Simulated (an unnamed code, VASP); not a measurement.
# CsCl: VASP beside the unnamed code, part 2 of 2

Aim: how closely do two programs agree when they are given the same cell, functional and k mesh? The cell is taken from a series of VASP runs on this material, whose earlier steps may have relaxed, scaled or displaced it; both programs get it as it stands.

VASP 6.6.1 and the unnamed code.

So far. Step 4 (Side by side): The walks stopped with -0.03 GPa left in the unnamed code and -0.01 GPa in VASP; each walk ends within a tolerance, so the volume difference is uncertain by about these residues over the bulk modulus, most in soft cells.

### Step 5. VASP: relaxation of cell and atoms, r2SCAN with rVV10

Level of this step: r2SCAN with rVV10; plane waves and PAW (Cs_sv, Cl) (VASP).

The relaxed volume is the usual yardstick between codes: its relative difference is about their pressure difference at one cell divided by the bulk modulus. The cell compared in this pair holds 68.41 Å³, against 62.76 Å³ for the pair before.

Contents of INCAR:

```
SYSTEM = CsCl
PREC = Accurate
ENCUT = 450
EDIFF = 1E-06
NELM = 100
ISMEAR = 0
SIGMA = 0.03
LREAL = .FALSE.
ALGO = Normal
METAGGA = R2SCAN
LUSE_VDW = .TRUE.
IVDW_NL = 2
BPARAM = 11.95
CPARAM = 0.0093
LASPH = .TRUE.
NBANDS = 14
LORBIT = 11
LWAVE = .FALSE.
LCHARG = .FALSE.
KPAR = 4
IBRION = 2
NSW = 50
ISIF = 3
EDIFFG = -0.006
```

Contents of POSCAR:

```
CsCl
1.0
    4.0898181127      0.0000000000      0.0000000000
    0.0000000000      4.0898181127      0.0000000000
    0.0000000000      0.0000000000      4.0898181127
Cs Cl
1 1
Direct
    0.0000000000      0.0000000000      0.0000000000
    0.5000000000      0.5000000000      0.5000000000
```

Contents of KPOINTS:

```
Automatic mesh
0
Gamma
6 6 6
0 0 0
```

Potentials, in the order of the species: Cs_sv and Cl (PBE family, release 64).

Run with:

```bash
mpirun -np 4 vasp_std
```

Numbers of over 12 decimals in the logs are rounded to 6 here.

What it wrote:

```text
[banner, memory and clock lines left out]
running    4 mpi-ranks, on    1 nodes
[...]
|                                                                             |
|               ----> ADVICE to this user running VASP <----                  |
|                                                                             |
|     You have switched on vdW-DFT.                                           |
|     This routine was written and supplied by Jiri Klimes. We recommend      |
|     that you carefully read and cite the following publications:            |
|       J. Klimes, D.R. Bowler, A. Michelides                                 |
|          J. Phys.: Cond Matt. 22 022201 (2010)                              |
|       J. Klimes, D.R. Bowler, A. Michelides                                 |
|          Phys. Rev. B. 83, 195131 (2011)                                    |
|     and references therein.                                                 |
|                                                                             |

[...]
Total rVV10 correction in eV:      0.5573205    20.7097706
Total rVV10 correction in eV:      0.5573205    20.7097706
Total rVV10 correction in eV:      0.5573205    20.7097706
DAV:   4    -0.349571695167E+02   -0.14973E-05   -0.13030E-06   616   0.813E-03    0.236E-03
Total rVV10 correction in eV:      0.5573094    20.7097706
Total rVV10 correction in eV:      0.5573094    20.7097706
Total rVV10 correction in eV:      0.5573094    20.7097706
Total rVV10 correction in eV:      0.5573094    20.7097706
DAV:   5    -0.349571701846E+02   -0.66788E-06   -0.12387E-07   280   0.250E-03
Total rVV10 correction in eV:      0.5573062    20.7097706
Total rVV10 correction in eV:      0.5573062    20.7097706
Total rVV10 correction in eV:      0.5573062    20.7097706
Total rVV10 correction in eV:      0.5573062    20.7097706
Total rVV10 correction in eV:      0.5573061    20.7097706
Total rVV10 correction in eV:      0.5573061    20.7097706
Total rVV10 correction in eV:      0.5573061    20.7097706
Total rVV10 correction in eV:      0.5573061    20.7097706
   2 F= -.34957170E+02 E0= -.34957170E+02  d E =-.610322E-05
 trial-energy change:   -0.000006  1 .order   -0.000007   -0.000011   -0.000002
 step:   1.2673(harm=  1.2673)  dis= 0.00000  next Energy=   -34.957171 (dE=-0.719E-05)
 reached required accuracy - stopping structural energy minimisation
```

Hardware: 4 MPI ranks of AMD EPYC 7R43 (Zen 3), shared host.

From OUTCAR (step 5):

```text
  Total       -0.0026409     -0.0026409     -0.0026409      0.0000000      0.0000000     -0.0000000
  in kB       -0.0619067     -0.0619067     -0.0619067      0.0000000      0.0000000     -0.0000000
  external PRESSURE =      -0.0619067 kB  Pullay stress =       0.0000000 kB

 POSITION                                       TOTAL-FORCE (eV/Angst)
 -----------------------------------------------------------------------------------
      0.00000      0.00000      0.00000         0.000000      0.000000      0.000000
      2.04429      2.04429      2.04429        -0.000000     -0.000000      0.000000
 -----------------------------------------------------------------------------------
    total drift:                                0.000000      0.000000      0.000000

  FREE ENERGIE OF THE ION-ELECTRON SYSTEM (eV)
  ---------------------------------------------------
  free  energy   TOTEN  =       -34.9571701846 eV

  energy  without entropy=      -34.9571701846  energy(sigma->0) =      -34.95717018

[... 2 parts as in an earlier step ...]

[... 2 further parts left out ...]
[key lines of the parts left out:]
E-fermi :  -0.3398
```

### Step 6. The unnamed code: relaxation of cell and atoms, r2SCAN with rVV10

The same cell, functional, mesh and smearing now go to the unnamed code, which takes its cutoff from its data sets.

The cell is taken from a series of VASP runs on this material, whose earlier steps may have relaxed, scaled or displaced it; both programs get it as it stands.

Contents of input.yaml:

```yaml
crystal:
  lattice:
    - [4.0898181127, 0.0, 0.0]
    - [0.0, 4.0898181127, 0.0]
    - [0.0, 0.0, 4.0898181127]
  atoms:
    - { symbol: Cs, position: [0.0, 0.0, 0.0] }
    - { symbol: Cl, position: [0.5, 0.5, 0.5] }
hamiltonian:
  xc: r2scan
  pseudopotentials: { kind: paw }
  dispersion: rvv10
kpoints:
  mp_grid: { grid: [6, 6, 6] }
scf:
  occupations: { method: gaussian, width: 0.03 }
relax:
  f_tol: 0.01
  max_steps: 60
  cell: { stress_tol: 0.05 }
output:
  forces: true
  stress: true
```

Run with:

```bash
dft run input.yaml --threads 4 --pin off --max-ram 9216MiB --backend cpu --events-out ev --progress --plain --runs-dir out
```

What it wrote:

```text
[...]
Crystal: 2 atoms, lattice volume = 68.409 Å³
Basis set: ecut = 500 eV, 1743 PW (Γ), exchange–correlation on 144×144×144 points (64 copies of the dense FFT grid, shifted against one another)
Bands: 12, of which v1, the nominal top of the filled ones, is band 8 counted from 1 (7 counted from 0)
Symmetry: 48 space group operations
[...]
k-points: 20 of 216
[...]
-0.035574       0.000000       0.000000
        0.000000      -0.035574       0.000000
        0.000000       0.000000      -0.035574
  P = ⅓ Tr σ = -0.0356 GPa (-0.356 kbar)
--- Relaxed structure (2 steps of the walk, 2 accepted, 1 SCFs on fresh bases) ---
[...]
cell:  # Å, volume = 68.2784 Å³
    - [4.087219, 0, 0]
    - [0, 4.087219, 0.0]
    - [0, 0.0, 4.087219]
  atoms:
    - { symbol: Cs, position: [0, 0, 0] }
    - { symbol: Cl, position: [0.5, 0.5, 0.5] }
[key lines of the parts left out:]
SCF converged after 4 iterations
Free energy (F): -6771.124022 eV
Fermi energy:    5.761755 eV
```

The job ended after 7.5 s (4 threads of Arm Neoverse N1, shared host; peak memory 0.56 GiB).

### Step 7. Differences

What differs besides the data sets and the points named for the pairs above, as far as they apply: VASP keeps PBE cores, the unnamed code makes them for the functional; the cutoff is 500 eV in the unnamed code and 450 eV in VASP. Total energies have different zeros and are not compared.

The two programs side by side:

```
                                         quantity  unnamed  VASP  difference
                                      volume (Å³)   68.28  68.35     -0.10 %
edge a after relaxation, in the typed setting (Å)   4.087  4.089     -0.03 %
```

The walks stopped with -0.04 GPa left in the unnamed code and -0.01 GPa in VASP; each walk ends within a tolerance, so the volume difference is uncertain by about these residues over the bulk modulus, most in soft cells.

### Step 8. What came out

- difference in volume (relaxation of cell and atoms, LDA): -0.20 %
- difference in volume (relaxation of cell and atoms, r2SCAN with rVV10): -0.10 %

In words: The difference in volume is -0.20 % (relaxation of cell and atoms, LDA), within the 1.2 % picked in this series as the mark of a large difference, as far as the stopping tolerances let one tell. How closely two codes agree says nothing of how well the functional describes the real material.

[Lines on the potential files, build, host, timing and source positions are cut from VASP's logs without a mark.]

[Logs are printed without paths, hosts, clocks, repeated set-up lines and the standing remarks that a program may print on its own settings, such as how far it seeks lower states.]

[Hosts, paths, dates, database ids (printed as entryN), source tags and the programs' standing remarks are cut or masked in the printed files.]
